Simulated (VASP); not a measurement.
# Nb2AlC (P6_3/mmc) in VASP: relaxation of cell and atoms with PBEsol

Aim: the relaxation of cell and atoms of Nb2AlC with PBEsol.

All numbers are computed with VASP 6.6.1; they aren't measurements. Logs are shortened: lines on timing, memory, paths and dates and some standing lists are left out, and cuts for length are marked.

## 1. The cell of the first run

It takes space group P6_3/mmc (No. 194, hexagonal). The conventional cell has a = 3.123 Å, b = 3.123 Å, c = 13.938 Å, α = 90.00°, β = 90.00°, γ = 120.00°. Al (site symmetry -6m2) has 6 Nb at 2.87 Å and 6 Al at 3.12 Å and 6 C at 3.92 Å within 4.0 Å. Nb (site symmetry 3m) has 3 C at 2.19 Å and 3 Al at 2.87 Å within 2.9 Å. Within 2.9 Å of C (site symmetry -3m) lie 6 Nb at 2.19 Å.

## 2. Relaxation of cell and atoms, PBEsol

INCAR reads:

```
SYSTEM = Nb2AlC
ALGO = Normal
EDIFF = 1E-6
EDIFFG = -0.005
ENCUT = 600
GGA = PS
IBRION = 2
ISIF = 3
ISMEAR = 0
LASPH = .TRUE.
LCHARG = .FALSE.
LREAL = .FALSE.
LWAVE = .FALSE.
NELM = 100
NSW = 100
PREC = Accurate
SIGMA = 0.1
```

KPOINTS reads:

```
k-points
0
G
  15 15 4
  0 0 0
```

POSCAR reads:

```
Nb2AlC
1.0
    3.1225695162      0.0000000000      0.0000000000
   -1.5612847581      2.7042245261      0.0000000000
    0.0000000000      0.0000000000     13.9380655300
Al Nb C
2 4 2
Direct
    0.3333333300      0.6666666700      0.7500000000
    0.6666666700      0.3333333300      0.2500000000
    0.3333333300      0.6666666700      0.0897486000
    0.6666666700      0.3333333300      0.5897486000
    0.6666666700      0.3333333300      0.9102514000
    0.3333333300      0.6666666700      0.4102514000
    0.0000000000      0.0000000000      0.0000000000
    0.0000000000      0.0000000000      0.5000000000
```

Potentials or basis: VASP PAW PBE potentials, release 64 (Al, Nb_sv, C).

Command:

```sh
$ cat potpaw_PBE.64/Al/POTCAR potpaw_PBE.64/Nb_sv/POTCAR potpaw_PBE.64/C/POTCAR > POTCAR
$ mpirun -np 1 vasp_std > vasp.out
```

OUTCAR:

```text
SYSTEM = Nb2AlC
   EDIFF = 1E-6
   EDIFFG = -0.005
   ENCUT = 600
   GGA = PS
   IBRION = 2
   ISIF = 3
   ISMEAR = 0
   LASPH = .TRUE.
   LREAL = .FALSE.
   NELM = 100
   NSW = 100
   PREC = Accurate

 ion  position               nearest neighbor table
   1  0.333  0.667  0.750-   4 2.87   5 2.87   4 2.87   5 2.87   4 2.87   5 2.87
   2  0.667  0.333  0.250-   3 2.87   6 2.87   3 2.87   6 2.87   3 2.87   6 2.87
   3  0.333  0.667  0.090-   7 2.19   7 2.19   7 2.19   2 2.87   2 2.87   2 2.87
   4  0.667  0.333  0.590-   8 2.19   8 2.19   8 2.19   1 2.87   1 2.87   1 2.87
   5  0.667  0.333  0.910-   7 2.19   7 2.19   7 2.19   1 2.87   1 2.87   1 2.87
   6  0.333  0.667  0.410-   8 2.19   8 2.19   8 2.19   2 2.87   2 2.87   2 2.87
   7  0.000  0.000  0.000-   3 2.19   5 2.19   3 2.19   5 2.19   5 2.19   3 2.19
   8  0.000  0.000  0.500-   4 2.19   6 2.19   6 2.19   4 2.19   4 2.19   6 2.19

  LATTYP: Found a hexagonal cell.
 ALAT       =     3.1225695162
 C/A-ratio  =     4.4636525969

  Lattice vectors:

 A1 = (   3.1225695162,   0.0000000000,   0.0000000000)
 A2 = (  -1.5612847581,   2.7042245261,   0.0000000000)
 A3 = (   0.0000000000,   0.0000000000,  13.9380655300)

Analysis of symmetry for initial positions (statically):
=====================================================================
 Subroutine PRICEL returns:
 Original cell was already a primitive cell.

 Routine SETGRP: Setting up the symmetry group for a
 hexagonal supercell.

 Subroutine GETGRP returns: Found 24 space group operations
 (whereof 12 operations were pure point group operations)
 out of a pool of 24 trial point group operations.

The static configuration has the point symmetry D_3d.
 The point group associated with its full space group is D_6h.

Analysis of symmetry for dynamics (positions and initial velocities):
=====================================================================
 Subroutine PRICEL returns:
 Original cell was already a primitive cell.

 Routine SETGRP: Setting up the symmetry group for a
 hexagonal supercell.

 Subroutine GETGRP returns: Found 24 space group operations
 (whereof 12 operations were pure point group operations)
 out of a pool of 24 trial point group operations.

The dynamic configuration has the point symmetry D_3d.
 The point group associated with its full space group is D_6h.

 Subroutine INISYM returns: Found 24 space group operations
 (whereof 12 operations are pure point group operations),
 and found     1 'primitive' translations

----------------------------------------------------------------------------------------

                                     Primitive cell

  volume of cell :     117.6948
[... 114 lines left out ...]
   EMIN   =  10.00;   EMAX   =-10.00  energy-range for DOS
   EFERMI =   0.00;   METHOD = LEGACY
   ISMEAR =     0;   SIGMA  =   0.10  broadening in eV -4-tet -1-fermi 0-gaus
   EFERMI_NEDOS =   21; number of points for ismear=-14 and -15
   IALGO  =     38    algorithm
   IMIX   =      4    mixing-type and parameters
     AMIX     =   0.40;   BMIX     =  1.00
     AMIX_MAG =   1.60;   BMIX_MAG =  1.00
  volume/ion in A,a.u.               =      14.71        99.28
  Fermi-wavevector in a.u.,A,eV,Ry     =   1.350010  2.551149 24.796989  1.822527
  Thomas-Fermi vector in A             =   2.477550
   LORBIT       =      0    0 simple, 1 ext, 2 COOP (PROOUT), +10 PAW based schemes
   GGA     = PS    functional components
   LHFCALC =     F    Hartree Fock is set to
   AEXX    =    0.0000 exact exchange contribution
   IVDW    =     0    specifies the selected vdW correction
   LEPSILON=     F    determine dielectric tensor
   LRPA    =     F    only Hartree local field effects (RPA)
 conjugate gradient relaxation of ions
 non-spin polarized calculation
 Gauss-broadening in eV      SIGMA  =   0.10
  energy-cutoff  :      600.00
  volume of cell :      117.69
 maximum number of plane-waves:      3956
 NGX is ok and might be reduce to    28
   NGX = 13   NGY = 13   NGZ = 55

--------------------------------------- Ionic step        1  -------------------------------------------

 number of electron      66.0000002 magnetization

 Free energy of the ion-electron system (eV)
  ---------------------------------------------------
  ext. energy  EPLUGINS =         0.00000000
  ---------------------------------------------------
  free energy    TOTEN  =       -75.90568525 eV

  energy without entropy =      -75.88538235  energy(sigma->0) =      -75.89553380

------------------------ aborting loop because EDIFF is reached ----------------------------------------

  FORCE on cell =-STRESS in cart. coord.  units (eV):
  Direction    XX          YY          ZZ          XY          YZ          ZX
  --------------------------------------------------------------------------------------
  -------------------------------------------------------------------------------------
  Total       -4.6878448     -4.6878448     -4.5802629      0.0000000     -0.0000000      0.0000000
  in kB      -63.8155388    -63.8155388    -62.3510288      0.0000000     -0.0000000      0.0000000
  external PRESSURE =     -63.3273688 kB  Pullay stress =       0.0000000 kB
[... 323 lines left out ...]
--------------------------------------- Ionic step        9  -------------------------------------------

 number of electron      66.0000001 magnetization

 Free energy of the ion-electron system (eV)
  ---------------------------------------------------
  ext. energy  EPLUGINS =         0.00000000
  ---------------------------------------------------
  free energy    TOTEN  =       -75.98344302 eV

  energy without entropy =      -75.96254073  energy(sigma->0) =      -75.97299188

 E-fermi :  10.4799     XC(G=0): -12.1050

 val. band max:       10.4509233144   @ k =   0.0667   0.0667   0.0000
 cond. band min:      10.4828478104   @ k =   0.2667   0.1333   0.2500
 fundamental gap:      0.0319244960
 Fermi energy:        10.4798693879

 k-point     1 :       0.0000    0.0000    0.0000
  band No.  band energies     occupation
      1     -44.5001      2.00000
      2     -44.4999      2.00000
      3     -44.4111      2.00000
      4     -44.4109      2.00000
      5     -21.0230      2.00000
      6     -21.0154      2.00000
[... 997 lines left out ...]
     38      12.7315      0.00000
     39      12.9441      0.00000

 [... further k-points ...]

------------------------ aborting loop because EDIFF is reached ----------------------------------------

  FORCE on cell =-STRESS in cart. coord.  units (eV):
  Direction    XX          YY          ZZ          XY          YZ          ZX
  --------------------------------------------------------------------------------------
  -------------------------------------------------------------------------------------
  Total        0.0083900      0.0083900     -0.0195045     -0.0000000      0.0000000      0.0000000
  in kB        0.1174457      0.1174457     -0.2730312     -0.0000000      0.0000000      0.0000000
  external PRESSURE =      -0.0127132 kB  Pullay stress =       0.0000000 kB
[... 23 lines left out ...]
  FREE ENERGIE OF THE ION-ELECTRON SYSTEM (eV)
  ---------------------------------------------------
  free  energy   TOTEN  =       -75.9834430211 eV

  energy  without entropy=      -75.9625407310  energy(sigma->0) =      -75.97299188

 reached required accuracy - stopping structural energy minimisation
```

CONTCAR:

```text
Nb2AlC
   1.00000000000000
     3.0897752372754228    0.0000000000000000   -0.0000000000000000
    -1.5448876186377114    2.6758238474529037   -0.0000000000000000
     0.0000000000000000    0.0000000000000000   13.8436045769814822
  Al              Nb              C
     2     4     2
Direct
     0.3333333300000021    0.6666666699999979    0.7500000000000000
     0.6666666699999979    0.3333333300000021    0.2500000000000000
     0.3333333300000021    0.6666666699999979    0.0889584236009395
     0.6666666699999979    0.3333333300000021    0.5889584236009395
     0.6666666699999979    0.3333333300000021    0.9110415763990605
     0.3333333300000021    0.6666666699999979    0.4110415763990605
     0.0000000000000000    0.0000000000000000    0.0000000000000000
     0.0000000000000000    0.0000000000000000    0.5000000000000000

  0.00000000E+00  0.00000000E+00  0.00000000E+00
  0.00000000E+00  0.00000000E+00  0.00000000E+00
  0.00000000E+00  0.00000000E+00  0.00000000E+00
  0.00000000E+00  0.00000000E+00  0.00000000E+00
  0.00000000E+00  0.00000000E+00  0.00000000E+00
  0.00000000E+00  0.00000000E+00  0.00000000E+00
  0.00000000E+00  0.00000000E+00  0.00000000E+00
  0.00000000E+00  0.00000000E+00  0.00000000E+00
```

Wall time 28 min (1 thread of Intel Xeon 6975P-C (Granite Rapids), shared host); peak memory 0.57 GiB.

Results:

```
Free energy                           : -75.9834 eV
Relaxed volume                        : 14.31 Å³/atom
Relaxed cell                          : a = 3.090 Å, b = 3.090 Å, c = 13.844 Å, α = 90.00°, β = 90.00°, γ = 120.00°
Space group after relaxing (to 0.1 Å) : P6_3/mmc (No. 194)
Energy gained by relaxing             : 9.7 meV/atom
Ionic steps                           : 9
Pressure after relaxing               : 0.0 GPa
Band gap on the k mesh                : zero (bands 33 and 34 overlap by 2.44 eV)
```

Forces in eV/Å, atoms in the order of the input:
```
Al   0.000  0.000  0.000
Al   0.000  0.000  0.000
Nb   0.000  0.000  0.003
Nb   0.000  0.000  0.003
Nb   0.000  0.000 -0.003
Nb   0.000  0.000 -0.003
C    0.000  0.000  0.000
C    0.000  0.000  0.000
```

Step by step:
| step | energy change (eV) | largest force (eV/Å) | pressure (GPa) | volume (Å³) |
| --- | --- | --- | --- | --- |
| 1 | 0.0000 | 0.5341 | -6.33 | 117.69 |
| 2 | 0.2438 | 1.1358 | 15.26 | 108.06 |
| 3 | -0.0771 | 0.0481 | -0.08 | 114.41 |
| 4 | -0.0771 | 0.0383 | 0.06 | 114.34 |
| 5 | -0.0771 | 0.0274 | 0.20 | 114.27 |
| 6 | -0.0776 | 0.0017 | 0.19 | 114.34 |
| 7 | -0.0777 | 0.0134 | 0.17 | 114.38 |
| 8 | -0.0776 | 0.0225 | -0.34 | 114.63 |
| 9 | -0.0778 | 0.0028 | 0.00 | 114.45 |

Final structure:
```
CELL_PARAMETERS angstrom
3.08978 0.00000 0.00000
-1.54489 2.67582 0.00000
0.00000 0.00000 13.84360
ATOMIC_POSITIONS crystal
Al 0.33333 0.66667 0.75000
Al 0.66667 0.33333 0.25000
Nb 0.33333 0.66667 0.08896
Nb 0.66667 0.33333 0.58896
Nb 0.66667 0.33333 0.91104
Nb 0.33333 0.66667 0.41104
C 0.00000 0.00000 0.00000
C 0.00000 0.00000 0.50000
```

Caveat: the PAW data sets were made with another functional, which shifts forces and pressure a little.

The gap in the log of VASP goes by the Fermi energy; the results here count the filled bands.